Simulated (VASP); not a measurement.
# MnSe (Fm-3m) in VASP: relaxation of the atoms with PBEsol+U

Aim: the relaxation of the atoms of MnSe with PBEsol+U.

Everything below comes from runs of VASP 6.6.1. Logs are shortened: lines on timing, memory, paths and dates and some standing lists are left out, and cuts for length are marked.

## Step 1: The cell of the first run

Symmetry: Fm-3m, No. 225, cubic system. The conventional cell has a = 5.440 Å, b = 5.440 Å, c = 5.440 Å, α = 90.00°, β = 90.00°, γ = 90.00°. Se (site symmetry m-3m) has 6 Mn at 2.72 Å within 3.6 Å. Mn (site symmetry m-3m) has 6 Se at 2.72 Å within 3.6 Å.

## Step 2: Relaxation of the atoms, PBEsol+U, collinear spin, ferromagnetic start

Input file INCAR:

```
SYSTEM = MnSe
  PREC = Accurate
  ENCUT = 520
  EDIFF = 1E-7
  ISMEAR = -1
  SIGMA = 0.02
  LREAL = .FALSE.
  LASPH = .TRUE.
  NELM = 150
  ALGO = Normal
  ISIF = 2
  LWAVE = .FALSE.
  LCHARG = .FALSE.
  ISPIN = 2
  MAGMOM = 0 0 5 5
  LORBIT = 11
  LMAXMIX = 4
  LDAU = .TRUE.
  LDAUTYPE = 2
  LDAUL = -1 2
  LDAUU = 0 3.9
  LDAUJ = 0 0
  LDAUPRINT = 1
  GGA = PS
  IBRION = 2
  NSW = 60
  EDIFFG = -0.03
  KPAR = 4
```

Input file KPOINTS:

```
regular mesh
0
G
  6 6 6
  0 0 0
```

Input file POSCAR:

```
MnSe
1.0
    0.0000000000      5.4400000000      5.4400000000
    2.7200000000      0.0000000000      2.7200000000
    2.7200000000      2.7200000000      0.0000000000
Se Mn
2 2
Direct
    0.2500000000      0.5000000000      0.5000000000
    0.7500000000      0.5000000000      0.5000000000
    0.0000000000      0.0000000000      0.0000000000
    0.5000000000      0.0000000000      0.0000000000
```

Potentials or basis: VASP PAW PBE potentials, release 64 (Se, Mn_pv).

Launch:

```console
$ cat potpaw_PBE.64/Se/POTCAR potpaw_PBE.64/Mn_pv/POTCAR > POTCAR
$ mpirun -np 4 vasp_std > vasp.out
```

OUTCAR:

```text
SYSTEM = MnSe
   PREC = Accurate
   ENCUT = 520
   EDIFF = 1E-7
   ISMEAR = -1
   LREAL = .FALSE.
   LASPH = .TRUE.
   NELM = 150
   ISIF = 2
   ISPIN = 2
   LORBIT = 11
   GGA = PS
   IBRION = 2
   NSW = 60
   EDIFFG = -0.03

 ion  position               nearest neighbor table
   1  0.250  0.500  0.500-   3 2.72   3 2.72   4 2.72   3 2.72   4 2.72   4 2.72
   2  0.750  0.500  0.500-   4 2.72   3 2.72   4 2.72   3 2.72   4 2.72   3 2.72
   3  0.000  0.000  0.000-   2 2.72   1 2.72   2 2.72   1 2.72   2 2.72   1 2.72
   4  0.500  0.000  0.000-   1 2.72   1 2.72   2 2.72   1 2.72   2 2.72   2 2.72

  LATTYP: Found a trigonal (rhomboedric) cell.
 ALAT       =     6.6626121004
 COS(alpha) =     0.8333333333

  Lattice vectors:

 A1 = (   2.7200000000,  -2.7200000000,  -5.4400000000)
 A2 = (   5.4400000000,  -2.7200000000,  -2.7200000000)
 A3 = (   2.7200000000,  -5.4400000000,  -2.7200000000)

Analysis of symmetry for initial positions (statically):
=====================================================================
 Subroutine PRICEL returns following result:

  LATTYP: Found a face centered cubic cell.
 ALAT       =     5.4400000000
[... 12 lines left out ...]
 Subroutine GETGRP returns: Found 12 space group operations
 (whereof 12 operations were pure point group operations)
 out of a pool of 12 trial point group operations.

The static configuration has the point symmetry D_3d.

Analysis of symmetry for dynamics (positions and initial velocities):
=====================================================================
 Subroutine PRICEL returns following result:

  LATTYP: Found a face centered cubic cell.
 ALAT       =     5.4400000000
[... 12 lines left out ...]
 Subroutine GETGRP returns: Found 12 space group operations
 (whereof 12 operations were pure point group operations)
 out of a pool of 12 trial point group operations.

The dynamic configuration has the point symmetry D_3d.

Analysis of structural, dynamic, and magnetic symmetry:
=====================================================================
 Subroutine PRICEL returns following result:

  LATTYP: Found a face centered cubic cell.
 ALAT       =     5.4400000000
[... 12 lines left out ...]
 Subroutine GETGRP returns: Found 12 space group operations
 (whereof 12 operations were pure point group operations)
 out of a pool of 12 trial point group operations.

The overall configuration has the point symmetry D_3d.

 Subroutine INISYM returns: Found 12 space group operations
 (whereof 12 operations are pure point group operations),
 and found     2 'primitive' translations

----------------------------------------------------------------------------------------

                                     Primitive cell

  volume of cell :      40.2473

  direct lattice vectors                    reciprocal lattice vectors
     0.000000000  2.720000000  2.720000000    -0.183823529  0.183823529  0.183823529
     2.720000000  0.000000000  2.720000000     0.183823529 -0.183823529  0.183823529
     2.720000000  2.720000000  0.000000000     0.183823529  0.183823529 -0.183823529

  length of vectors
     3.846660890  3.846660890  3.846660890     0.318391693  0.318391693  0.318391693

  position of ions in fractional coordinates (direct lattice)
     0.500000000  0.500000000  0.500000000
     0.000000000  0.000000000  0.000000000

  ion indices of the primitive-cell ions
   primitive index   ion index
                 1           1
                 2           3

[... 135 lines left out ...]

 occupancies and eigenvectors

  o =  0.0146  v =  0.0000  0.0000  0.0000  0.0000  0.0000  0.5774 -0.5774  0.0000  0.5774  0.0000      0.0000  0.0000  0.0000  0.0000  0.0000  0.0000  0.0000  0.0000  0.0000  0.0000
  o =  0.0146  v =  0.0000  0.0000  0.0000  0.0000  0.0000  0.7742  0.6116  0.0008 -0.1626 -0.0003      0.0000  0.0000  0.0000  0.0000  0.0000  0.0000  0.0000  0.0000  0.0000  0.0000
  o =  0.0146  v =  0.0000  0.0000  0.0000  0.0000  0.0000 -0.2593  0.5409 -0.0003  0.8001 -0.0008      0.0000  0.0000  0.0000  0.0000  0.0000  0.0000  0.0000  0.0000  0.0000  0.0000
  o =  0.0771  v =  0.0000  0.0000  0.0000  0.0000  0.0000  0.0007  0.0004 -1.0000 -0.0004  0.0061      0.0000  0.0000  0.0000  0.0000  0.0000  0.0000  0.0000  0.0000  0.0000  0.0000
  o =  0.0771  v =  0.0000  0.0000  0.0000  0.0000  0.0000 -0.0000  0.0006  0.0061  0.0006  1.0000      0.0000  0.0000  0.0000  0.0000  0.0000  0.0000  0.0000  0.0000  0.0000  0.0000
  o =  0.9323  v =  0.5774 -0.5774  0.0000  0.5774 -0.0000  0.0000  0.0000  0.0000  0.0000  0.0000      0.0000  0.0000  0.0000  0.0000  0.0000  0.0000  0.0000  0.0000  0.0000  0.0000
  o =  0.9323  v = -0.4662  0.3474 -0.0004  0.8136 -0.0006  0.0000  0.0000  0.0000  0.0000  0.0000      0.0000  0.0000  0.0000  0.0000  0.0000  0.0000  0.0000  0.0000  0.0000  0.0000
  o =  0.9323  v =  0.6703  0.7389  0.0006  0.0685 -0.0004  0.0000  0.0000  0.0000  0.0000  0.0000      0.0000  0.0000  0.0000  0.0000  0.0000  0.0000  0.0000  0.0000  0.0000  0.0000
  o =  0.9515  v =  0.0000  0.0005 -0.0000  0.0005  1.0000  0.0000  0.0000  0.0000  0.0000  0.0000      0.0000  0.0000  0.0000  0.0000  0.0000  0.0000  0.0000  0.0000  0.0000  0.0000
  o =  0.9515  v =  0.0006  0.0003 -1.0000 -0.0003 -0.0000  0.0000  0.0000  0.0000  0.0000  0.0000      0.0000  0.0000  0.0000  0.0000  0.0000  0.0000  0.0000  0.0000  0.0000  0.0000

atom =   4  type =  2  l = 2

 onsite density matrix

spin component  1

  0.9323  0.0000 -0.0000 -0.0000 -0.0000
  0.0000  0.9323 -0.0000  0.0000  0.0000
 -0.0000 -0.0000  0.9515  0.0000 -0.0000
 -0.0000  0.0000  0.0000  0.9323  0.0000
 -0.0000  0.0000 -0.0000  0.0000  0.9515

spin component  2

  0.0146  0.0000 -0.0000 -0.0000  0.0000
  0.0000  0.0146 -0.0000  0.0000  0.0000
 -0.0000 -0.0000  0.0771  0.0000 -0.0000
 -0.0000  0.0000  0.0000  0.0146  0.0000
  0.0000  0.0000 -0.0000  0.0000  0.0771

 occupancies and eigenvectors

  o =  0.0146  v =  0.0000  0.0000  0.0000  0.0000  0.0000  0.5774 -0.5774  0.0000  0.5774  0.0000      0.0000  0.0000  0.0000  0.0000  0.0000  0.0000  0.0000  0.0000  0.0000  0.0000
  o =  0.0146  v =  0.0000  0.0000  0.0000  0.0000  0.0000  0.6043  0.7776  0.0006  0.1733 -0.0006      0.0000  0.0000  0.0000  0.0000  0.0000  0.0000  0.0000  0.0000  0.0000  0.0000
  o =  0.0146  v =  0.0000  0.0000  0.0000  0.0000  0.0000  0.5490 -0.2489  0.0006 -0.7979  0.0006      0.0000  0.0000  0.0000  0.0000  0.0000  0.0000  0.0000  0.0000  0.0000  0.0000
  o =  0.0771  v =  0.0000  0.0000  0.0000  0.0000  0.0000  0.0007  0.0004 -1.0000 -0.0004  0.0000      0.0000  0.0000  0.0000  0.0000  0.0000  0.0000  0.0000  0.0000  0.0000  0.0000
  o =  0.0771  v =  0.0000  0.0000  0.0000  0.0000  0.0000  0.0000  0.0006  0.0000  0.0006  1.0000      0.0000  0.0000  0.0000  0.0000  0.0000  0.0000  0.0000  0.0000  0.0000  0.0000
  o =  0.9323  v =  0.5774 -0.5774 -0.0000  0.5774 -0.0000  0.0000  0.0000  0.0000  0.0000  0.0000      0.0000  0.0000  0.0000  0.0000  0.0000  0.0000  0.0000  0.0000  0.0000  0.0000
  o =  0.9323  v =  0.7452  0.0836  0.0007 -0.6616  0.0003  0.0000  0.0000  0.0000  0.0000  0.0000      0.0000  0.0000  0.0000  0.0000  0.0000  0.0000  0.0000  0.0000  0.0000  0.0000
  o =  0.9323  v =  0.3337  0.8122  0.0003  0.4785 -0.0007  0.0000  0.0000  0.0000  0.0000  0.0000      0.0000  0.0000  0.0000  0.0000  0.0000  0.0000  0.0000  0.0000  0.0000  0.0000
  o =  0.9515  v =  0.0000  0.0005 -0.0000  0.0005  1.0000  0.0000  0.0000  0.0000  0.0000  0.0000      0.0000  0.0000  0.0000  0.0000  0.0000  0.0000  0.0000  0.0000  0.0000  0.0000
  o =  0.9515  v =  0.0006  0.0003 -1.0000 -0.0003 -0.0000  0.0000  0.0000  0.0000  0.0000  0.0000      0.0000  0.0000  0.0000  0.0000  0.0000  0.0000  0.0000  0.0000  0.0000  0.0000

 number of electron      38.0000030 magnetization      10.0000020

 Free energy of the ion-electron system (eV)
  ---------------------------------------------------
  ext. energy  EPLUGINS =         0.00000000
  ---------------------------------------------------
  free energy    TOTEN  =       -25.68854069 eV

  energy without entropy =      -25.68852704  energy(sigma->0) =      -25.68853386

 E-fermi :   5.5804     XC(G=0): -10.4854

 val. band max:        5.4364645509   @ k =   0.0000   0.5000   0.0000
 cond. band min:       5.6951447009   @ k =   0.0000   0.5000   0.0000
 fundamental gap:      0.2586801500
 Fermi energy:         5.5803588671

 spin component 1

 k-point     1 :       0.0000    0.0000    0.0000
  band No.  band energies     occupation
      1     -45.4206      1.00000
      2     -45.4162      1.00000
      3     -45.4160      1.00000
      4     -45.4160      1.00000
      5     -45.4154      1.00000
      6     -45.4154      1.00000
[... 1481 lines left out ...]
     27      12.0469      0.00000
     28      12.0469      0.00000

 [... further k-points ...]
[... 5 lines left out ...]
  --------------------------------------------------------------------------------------
  -------------------------------------------------------------------------------------
  Total        0.5103863      0.5103863      0.5103863      0.0117549     -0.0117549      0.0117549
  in kB       10.1588108     10.1588108     10.1588108      0.2339722     -0.2339722      0.2339722
  external PRESSURE =      10.1588108 kB  Pullay stress =       0.0000000 kB

 VOLUME and BASIS-vectors are now :
 -----------------------------------------------------------------------------
  energy-cutoff  :      520.00
  volume of cell :       80.49
      direct lattice vectors                 reciprocal lattice vectors
     0.000000000  5.440000000  5.440000000    -0.091911765  0.091911765  0.091911765
     2.720000000  0.000000000  2.720000000     0.183823529 -0.183823529  0.183823529
     2.720000000  2.720000000  0.000000000     0.183823529  0.183823529 -0.183823529

 POSITION                                       TOTAL-FORCE (eV/Angst)
 -----------------------------------------------------------------------------------
      2.72000      2.72000      2.72000        -0.000000      0.000000     -0.000000
      2.72000      5.44000      5.44000         0.000000     -0.000000     -0.000000
      0.00000      0.00000      0.00000         0.000000     -0.000000     -0.000000
      0.00000      2.72000      2.72000         0.000000      0.000000      0.000000
 -----------------------------------------------------------------------------------
    total drift:                               -0.000000     -0.000000     -0.000000

  FREE ENERGIE OF THE ION-ELECTRON SYSTEM (eV)
  ---------------------------------------------------
  free  energy   TOTEN  =       -25.6885406857 eV

  energy  without entropy=      -25.6885270377  energy(sigma->0) =      -25.68853386

 reached required accuracy - stopping structural energy minimisation

 total charge

# of ion       s       p       d       tot
------------------------------------------
    1        1.442   2.450   0.024   3.916
    2        1.442   2.450   0.024   3.916
    3        0.227   6.167   4.881  11.276
    4        0.227   6.167   4.881  11.276
--------------------------------------------------
tot          3.339  17.235   9.809  30.383

 magnetization (x)

# of ion       s       p       d       tot
------------------------------------------
    1        0.018   0.050   0.013   0.081
    2        0.018   0.050   0.013   0.081
    3        0.051   0.041   4.492   4.584
    4        0.051   0.041   4.492   4.584
--------------------------------------------------
tot          0.140   0.182   9.009   9.330
```

Wall time 28 s (4 MPI ranks of Intel Xeon 6975P-C (Granite Rapids), shared host); peak memory 0.32 GiB.

What came out:

```
Free energy                                           : -25.6885 eV
Pressure after relaxing                               : 1.0 GPa
Band gap on the k mesh                                : 0.26 eV
Net moment                                            : 10.00 μB per cell
Site moments                                          : Se +0.08; Mn +4.58 μB
Valence electrons inside the program's atomic spheres : Se 3.92; Mn 11.28
```

Final structure:
```cif
data_structure
_symmetry_space_group_name_H-M 'P 1'
_symmetry_Int_Tables_number 1
_cell_length_a 7.6933
_cell_length_b 3.8467
_cell_length_c 3.8467
_cell_angle_alpha 60.000
_cell_angle_beta 60.000
_cell_angle_gamma 60.000
_cell_volume 80.49
loop_
_atom_site_label
_atom_site_type_symbol
_atom_site_fract_x
_atom_site_fract_y
_atom_site_fract_z
_atom_site_occupancy
Se1 Se 0.25000 0.50000 0.50000 1
Se2 Se 0.75000 0.50000 0.50000 1
Mn1 Mn 0.00000 0.00000 0.00000 1
Mn2 Mn 0.50000 0.00000 0.00000 1
```

Levels at points of the mesh, in eV from the valence-band top:
Spin up:
```tsv
k point	band 20	band 21	band 22	band 23	band 24	band 25	band 26	band 27	band 28
(0.00, 0.00, 0.00)	-1.14	-1.14	-1.14	0.00	0.00	1.14	2.56	5.02	5.02
(0.50, 0.00, 0.00)	-3.64	-0.58	-0.58	-0.58	-0.58	3.15	3.15	6.60	6.60
(0.00, 0.50, 0.00)	-4.17	-2.95	-2.95	0.00	0.00	0.26	2.56	4.66	5.02
(0.50, 0.50, 0.00)	-4.14	-2.33	-2.33	-1.59	-1.59	2.43	2.43	5.72	5.72
```
Spin down:
```csv
k point,band 12,band 13,band 14,band 15,band 16,band 17
"(0.00, 0.00, 0.00)",-0.94,-0.94,-0.94,1.80,1.80,1.80
"(0.50, 0.00, 0.00)",-1.82,-1.82,-1.82,1.97,1.97,2.24
"(0.00, 0.50, 0.00)",-2.64,-2.38,-2.38,0.43,1.75,2.27
"(0.50, 0.50, 0.00)",-3.44,-2.51,-2.51,1.62,1.62,2.82
```

Eigenvalues of the final occupation matrices:
| site | spin | trace | eigenvalues |
| --- | --- | --- | --- |
| site 3 d | 1 | 4.70 | 0.93 0.93 0.93 0.95 0.95 |
| site 3 d | 2 | 0.20 | 0.01 0.01 0.01 0.08 0.08 |
| site 4 d | 1 | 4.70 | 0.93 0.93 0.93 0.95 0.95 |
| site 4 d | 2 | 0.20 | 0.01 0.01 0.01 0.08 0.08 |

Caveat: the relaxation stopped at its first step, so nothing moved; the PAW data sets were made with another functional, which shifts forces and pressure a little; only a ferromagnetic start was run, and an antiferromagnetic order may lie lower in energy. A k mesh can miss the band edges.
